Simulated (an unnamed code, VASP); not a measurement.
# Ni2P: VASP beside the unnamed code

Aim: how closely do two programs agree when they are given the same cell, functional and k mesh? The cell is taken from a series of runs on this material, whose earlier steps may have relaxed, scaled, displaced or heated it; both programs get it as it stands.

Calculated with the unnamed code; plane waves, with VASP 6.6.1 beside it; PBE.

## (1) Starting point

It takes space group P-62m (No. 189, hexagonal). The conventional cell has a = 5.859 Å, b = 5.859 Å, c = 3.382 Å, α = 90.00°, β = 90.00°, γ = 120.00°. Nearest to Ni lie 4 P at 2.21 to 2.27 Å and 4 Ni at 2.60 to 2.61 Å. Nearest to Ni lie 5 P at 2.37 to 2.46 Å and 2 Ni at 2.60 Å. P has 9 Ni at 2.21 to 2.46 Å nearest. Nearest to P lie 9 Ni at 2.27 to 2.37 Å. Farther neighbours are not listed.

Structure file:

```
Ni P
1.0
     5.85900    0.00000    0.00000
    -2.92950    5.07404    0.00000
     0.00000    0.00000    3.38200
Ni P
6 3
Direct
  0.25755 0.00000 0.00000
  0.74245 0.74245 0.00000
  0.00000 0.25755 0.00000
  0.59575 0.00000 0.50000
  0.40425 0.40425 0.50000
  0.00000 0.59575 0.50000
  0.33333 0.66667 0.00000
  0.66667 0.33333 0.00000
  0.00000 0.00000 0.50000
```

## (2) VASP: relaxation of cell and atoms, PBE

The relaxed volume is the usual yardstick between codes: in a stiff, nearly cubic crystal its relative difference is about their pressure difference at one cell divided by the bulk modulus.

Lines of VASP's logs that name or quote its potential files are left out.

File INCAR:

```
SYSTEM = Ni2P
PREC = Accurate
ENCUT = 600
EDIFF = 1E-07
NELM = 120
ISMEAR = -1
SIGMA = 0.08
LREAL = .FALSE.
ALGO = Normal
GGA = PE
NBANDS = 46
LASPH = .TRUE.
LORBIT = 11
LWAVE = .FALSE.
LCHARG = .FALSE.
ISIF = 3
IBRION = 2
NSW = 80
EDIFFG = -0.005
GGA_COMPAT = .FALSE.
NELMIN = 4
KPAR = 2
```

File POSCAR:

```
Ni2P
1.0
    5.8590000000      0.0000000000      0.0000000000
   -2.9295000000      5.0740430000      0.0000000000
    0.0000000000      0.0000000000      3.3820000000
Ni P
6 3
Direct
    0.2575499232      0.0000000000      0.0000000000
    0.7424499309      0.7424499556      0.0000000000
    0.9999999753      0.2575500444      0.0000000000
    0.5957499573      0.0000000000      0.5000000000
    0.4042499475      0.4042500231      0.5000000000
    0.9999999244      0.5957499769      0.5000000000
    0.3333333005      0.6666666010      0.0000000000
    0.6666666995      0.3333333990      0.0000000000
    0.0000000000      0.0000000000      0.5000000000
```

File KPOINTS:

```
Automatic mesh
0
Gamma
12 12 12
0 0 0
```

The projector-augmented-wave data sets are Ni and P (PBE family, release 64).

On the command line:

```bash
$ mpirun -np 2 vasp_std
```

Numbers of over 12 decimals in the logs are rounded to 6 here.

The program printed:

```text
[banner, memory and clock lines left out]
running    2 mpi-ranks, on    1 nodes
 distrk:  each k-point on    1 cores,    2 groups
 distr:  one band on    1 cores,    1 groups

 POSCAR found type information on POSCAR NiP
 POSCAR found :  2 types and       9 ions
 LDA part: xc-table for (Slater+PW92), standard interpolation
 POSCAR, INCAR and KPOINTS ok, starting setup
 FFT: planning ... GRIDC
 FFT: planning ... GRID_SOFT
 FFT: planning ... GRID
 WAVECAR not read
 entering main loop
       N       E                     dE             d eps       ncg     rms          rms(c)
DAV:   1     0.619022663845E+03    0.61902E+03   -0.36195E+04 12236   0.235E+03
DAV:   2     0.684137196517E+01   -0.61218E+03   -0.59307E+03 12236   0.470E+02
DAV:   3    -0.569377511881E+02   -0.63779E+02   -0.61226E+02 12834   0.177E+02
DAV:   4    -0.600295631134E+02   -0.30918E+01   -0.30541E+01 15144   0.350E+01
DAV:   5    -0.601311200045E+02   -0.10156E+00   -0.10145E+00 15034   0.607E+00    0.285E+01
DAV:   6    -0.601019520757E+02    0.29168E-01   -0.10900E+02 14628   0.119E+02    0.249E+01
DAV:   7    -0.533368877550E+02    0.67651E+01   -0.30863E+01 13522   0.785E+01    0.851E+00
DAV:   8    -0.546616805169E+02   -0.13248E+01   -0.80033E+00 17200   0.559E+01    0.131E+01
DAV:   9    -0.535385845708E+02    0.11231E+01   -0.29760E+00 17532   0.440E+01    0.285E+00
DAV:  10    -0.534560083651E+02    0.82576E-01   -0.40212E-01 16534   0.861E+00    0.112E+00
DAV:  11    -0.534522097977E+02    0.37986E-02   -0.78394E-02 16902   0.221E+00    0.525E-01
DAV:  12    -0.534525230191E+02   -0.31322E-03   -0.61000E-03 13640   0.675E-01    0.345E-01
DAV:  13    -0.534518994777E+02    0.62354E-03   -0.46527E-03 18030   0.928E-01    0.130E-01
DAV:  14    -0.534518319104E+02    0.67567E-04   -0.11534E-03 15942   0.496E-01    0.385E-02
DAV:  15    -0.534518325694E+02   -0.65893E-06   -0.46231E-05 15244   0.713E-02    0.207E-02
DAV:  16    -0.534518293768E+02    0.31925E-05   -0.58240E-06 15160   0.145E-02    0.971E-03
DAV:  17    -0.534518287685E+02    0.60833E-06   -0.84745E-07 14380   0.136E-02    0.646E-03
DAV:  18    -0.534518285971E+02    0.17145E-06   -0.20876E-07  8380   0.325E-03    0.402E-03
DAV:  19    -0.534518287496E+02   -0.15250E-06   -0.19211E-07  8212   0.519E-03    0.834E-04
DAV:  20    -0.534518287570E+02   -0.74806E-08   -0.12295E-07  7878   0.222E-03
   1 F= -.53451829E+02 E0= -.53393414E+02  d E =-.534518E+02
[... from here on, the cycles between the ionic steps are left out ...]
   2 F= -.53454417E+02 E0= -.53395380E+02  d E =-.258821E-02
  11 F= -.53459488E+02 E0= -.53399993E+02  d E =-.204741E-03
  12 F= -.53459597E+02 E0= -.53400129E+02  d E =-.108681E-03
  13 F= -.53459602E+02 E0= -.53400140E+02  d E =-.114426E-03
  14 F= -.53459605E+02 E0= -.53400153E+02  d E =-.117134E-03
  15 F= -.53459617E+02 E0= -.53400133E+02  d E =-.119276E-04
  16 F= -.53459621E+02 E0= -.53400107E+02  d E =-.155389E-04
  17 F= -.53459634E+02 E0= -.53400122E+02  d E =-.136161E-04
  18 F= -.53459638E+02 E0= -.53400126E+02  d E =-.174029E-04
  19 F= -.53459642E+02 E0= -.53400131E+02  d E =-.210482E-04
 curvature:  -1.17 expect dE=-0.161E-04 dE for cont linesearch -0.201E-08
 trial: gam= 0.77839 g(F)=  0.538E-05 g(S)=  0.833E-05 ort =-0.261E-06 (trialstep = 0.798E+00)
 search vector abs. value=  0.375E-04
 bond charge predicted
       N       E                     dE             d eps       ncg     rms          rms(c)
DAV:   1    -0.534596600798E+02   -0.18499E-04   -0.45391E-03 12236   0.342E-01    0.352E-02
DAV:   2    -0.534596571465E+02    0.29333E-05   -0.17220E-04 16488   0.151E-01    0.243E-02
DAV:   3    -0.534596530811E+02    0.40654E-05   -0.54477E-05 14868   0.151E-01    0.268E-02
DAV:   4    -0.534596490139E+02    0.40672E-05   -0.23950E-05 14220   0.117E-01    0.100E-02
DAV:   5    -0.534596475034E+02    0.15104E-05   -0.38590E-06 17660   0.275E-02    0.271E-03
DAV:   6    -0.534596474443E+02    0.59181E-07   -0.48545E-07 11488   0.759E-03
  20 F= -.53459647E+02 E0= -.53400122E+02  d E =-.589527E-05
 trial-energy change:   -0.000006  1 .order   -0.000008   -0.000011   -0.000004
 step:   1.3271(harm=  1.3271)  dis= 0.00079  next Energy=   -53.459651 (dE=-0.896E-05)
 reached required accuracy - stopping structural energy minimisation
```

Parts of OUTCAR (step 2):

```text
ion  position               nearest neighbor table
   1  0.258  0.000  0.000-   7 2.21   8 2.21   9 2.27   9 2.27   4 2.60   4 2.60   2 2.61   3 2.61
                             5 2.68   6 2.68   5 2.68   6 2.68
   2  0.742  0.742  0.000-   8 2.21   7 2.21   9 2.27   9 2.27   5 2.60   5 2.60   1 2.61   3 2.61
                             6 2.68   6 2.68   4 2.68   4 2.68
   3  1.000  0.258  0.000-   7 2.21   8 2.21   9 2.27   9 2.27   6 2.60   6 2.60   1 2.61   2 2.61
                             5 2.68   5 2.68   4 2.68   4 2.68
   4  0.596  0.000  0.500-   9 2.37   8 2.46   7 2.46   7 2.46   8 2.46   1 2.60   1 2.60   3 2.68
                             3 2.68   2 2.68   2 2.68
   5  0.404  0.404  0.500-   9 2.37   7 2.46   7 2.46   8 2.46   8 2.46   2 2.60   2 2.60   3 2.68
                             3 2.68   1 2.68   1 2.68
   6  1.000  0.596  0.500-   9 2.37   8 2.46   8 2.46   7 2.46   7 2.46   3 2.60   3 2.60   2 2.68
                             2 2.68   1 2.68   1 2.68
   7  0.333  0.667  0.000-   3 2.21   2 2.21   1 2.21   5 2.46   5 2.46   4 2.46   4 2.46   6 2.46
                             6 2.46
   8  0.667  0.333  0.000-   2 2.21   3 2.21   1 2.21   6 2.46   6 2.46   4 2.46   4 2.46   5 2.46
                             5 2.46
   9  0.000  0.000  0.500-   1 2.27   1 2.27   3 2.27   2 2.27   2 2.27   3 2.27   6 2.37   5 2.37
                             4 2.37

  LATTYP: Found a hexagonal cell.
 ALAT       =     5.8590000000
 C/A-ratio  =     0.5772316095

 Subroutine GETGRP returns: Found 12 space group operations
 (whereof 12 operations were pure point group operations)

The static configuration has the point symmetry D_3h.

 Found    133 irreducible k-points:

   k-points           NKPTS =    133   k-points in BZ     NKDIM =    133   number of bands    NBANDS=     46

   dimension x,y,z NGX =    48 NGY =   48 NGZ =   28
   dimension x,y,z NGXF=    96 NGYF=   96 NGZF=   56

   ENCUT  =  600.0 eV  44.10 Ry    6.64 a.u.  11.70 11.70  6.75*2*pi/ulx,y,z

   NELECT =      75.0000    total number of electrons

 k-points in reciprocal lattice and weights: Automatic mesh
   0.00000000  0.00000000  0.00000000       0.001
   0.08333333  0.00000000  0.00000000       0.003
   0.16666667  0.00000000  0.00000000       0.003
   0.25000000  0.00000000  0.00000000       0.003
   0.33333333  0.00000000  0.00000000       0.003
   0.41666667  0.00000000  0.00000000       0.003
   0.50000000  0.00000000  0.00000000       0.002
   0.08333333  0.08333333  0.00000000       0.003
   0.16666667  0.08333333  0.00000000       0.007
[...]
0.33333333  0.25000000  0.50000000       0.007
   0.33333333  0.33333333  0.50000000       0.001

 average (electrostatic) potential at core
       1 -81.1433       2 -81.1433       3 -81.1433       4 -80.6804       5 -80.6804
       6 -80.6804       7 -78.6822       8 -78.6822       9 -78.9652

 E-fermi :  11.0355

 k-point     1 :       0.0000    0.0000    0.0000
  band No.  band energies     occupation
    ...
     34       9.5950      2.00000
     35       9.5950      2.00000
     36       9.7544      2.00000
     37       9.8780      2.00000
     38       9.8780      2.00000
     39      13.3984      0.00000
     40      13.3984      0.00000
     41      13.4514      0.00000
     42      13.8175      0.00000
     43      14.2741      0.00000
    ...

 k-point     2 :       0.0833    0.0000    0.0000
  band No.  band energies     occupation
    ...
     34       9.5632      2.00000
     35       9.6242      2.00000
     36       9.8746      2.00000
     37       9.9067      2.00000
     38       9.9309      2.00000
     39      13.1525      0.00000
     40      13.3147      0.00000
     41      13.4314      0.00000
     42      13.7687      0.00000
     43      14.4952      0.00000
    ...

 k-point     3 :       0.1667    0.0000    0.0000
  band No.  band energies     occupation
    ...
     34       9.6248      2.00000
     35       9.6705      2.00000
     36       9.8659      2.00000
     37      10.0561      1.99999
     38      10.1959      1.99994
     39      12.7117      0.00000
     40      13.0715      0.00000
     41      13.3587      0.00000
     42      13.6353      0.00000
     43      14.8620      0.00000
    ...

  Total        0.0073533      0.0073533     -0.0096078      0.0000000      0.0000000     -0.0000000
  in kB        0.1167953      0.1167953     -0.1526045      0.0000000      0.0000000     -0.0000000
  external PRESSURE =       0.0269954 kB  Pullay stress =       0.0000000 kB

  energy-cutoff  :      600.00
  volume of cell :      100.87
      direct lattice vectors                 reciprocal lattice vectors
     5.876384307 -0.000000000 -0.000000000     0.170172669  0.098249233 -0.000000000
    -2.938192153  5.089098253  0.000000000     0.000000000  0.196498466 -0.000000000
     0.000000000  0.000000000  3.372988156     0.000000000  0.000000000  0.296473024

 POSITION                                       TOTAL-FORCE (eV/Angst)
 -----------------------------------------------------------------------------------
      1.52579      0.00000     -0.00000         0.003984     -0.000000     -0.000000
      2.17530      3.76773     -0.00000        -0.001992     -0.003450      0.000000
      5.11349      1.32137     -0.00000        -0.001992      0.003450      0.000000
      3.53310      0.00000      1.68649        -0.000999     -0.000000      0.000000
      1.17164      2.02934      1.68649         0.000499      0.000865     -0.000000
      4.10983      3.05976      1.68649         0.000499     -0.000865     -0.000000
      0.00000      3.39273     -0.00000        -0.000000     -0.000000      0.000000
      2.93819      1.69637     -0.00000        -0.000000     -0.000000     -0.000000
      0.00000      0.00000      1.68649        -0.000000      0.000000      0.000000
 -----------------------------------------------------------------------------------
    total drift:                                0.000051     -0.000007      0.000001

  FREE ENERGIE OF THE ION-ELECTRON SYSTEM (eV)
  ---------------------------------------------------
  free  energy   TOTEN  =       -53.4596474443 eV

  energy  without entropy=      -53.3405961420  energy(sigma->0) =      -53.40012179

 reached required accuracy - stopping structural energy minimisation

 total charge
# of ion       s       p       d       tot
------------------------------------------
    1        0.466   0.635   8.499   9.600
    2        0.466   0.635   8.499   9.600
    3        0.466   0.635   8.499   9.600
    4        0.380   0.466   8.459   9.306
    5        0.380   0.466   8.459   9.306
    6        0.380   0.466   8.459   9.306
    7        1.008   1.429   0.000   2.437
    8        1.008   1.429   0.000   2.437
    9        0.983   1.464   0.000   2.448
--------------------------------------------------
tot          5.537   7.626  50.874  64.037

[... 3 further parts left out ...]
```

This run has no spin polarisation, so a moment on Ni, if there is one, isn't seen. Its electron count is odd, so without a moment it is a metal by construction. The run keeps the 12 symmetry operations of its start, so it cannot find a distortion of lower symmetry.

[end of part 1 of 2]

[Lines on the potential files, build, host, timing and source positions are cut from VASP's logs without a mark.]

[Logs are printed without paths, hosts, clocks, repeated set-up lines and the standing remarks that a program may print on its own settings, such as how far it seeks lower states.]

[Hosts, paths, dates, database ids (printed as entryN), source tags and the programs' standing remarks are cut or masked in the printed files.]

[VASP runs that did not converge can be left out without a line of their own.]
